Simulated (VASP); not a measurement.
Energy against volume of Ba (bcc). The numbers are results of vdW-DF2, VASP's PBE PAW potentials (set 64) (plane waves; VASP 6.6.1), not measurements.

| V (Å³/atom) | E (eV/atom) |
|---|---|
| 60.708 | 0.40575 |
| 62.645 | 0.39963 |
| 64.583 | 0.39749 |
| 66.520 | 0.39877 |
| 68.458 | 0.40309 |

Problem. Fit a third-order Birch-Murnaghan equation of state.

Solution. 
The volume per atom is 64.78 Å³/atom, the bulk modulus comes out as 9.4 GPa and the pressure derivative of the bulk modulus is 3.47. The lattice constant a is 5.060 Å.

Measured: bulk modulus 9.3 GPa at 0 K (computed value off by about +1 %), as given by H. Levämäki et al., Physical Review B (2014), arXiv:1402.3671 [corrected for temperature and zero-point phonon effects]; a 4.995 Å at 0 K (computed value off by +1.3 %), as given by Gábor I. Csonka et al., Physical Review B (2009), arXiv:0903.4037 [low-temperature or extrapolated to 0 K; zero-point anharmonic expansion removed].

The compound is Ba in the bcc structure. It was relaxed first.
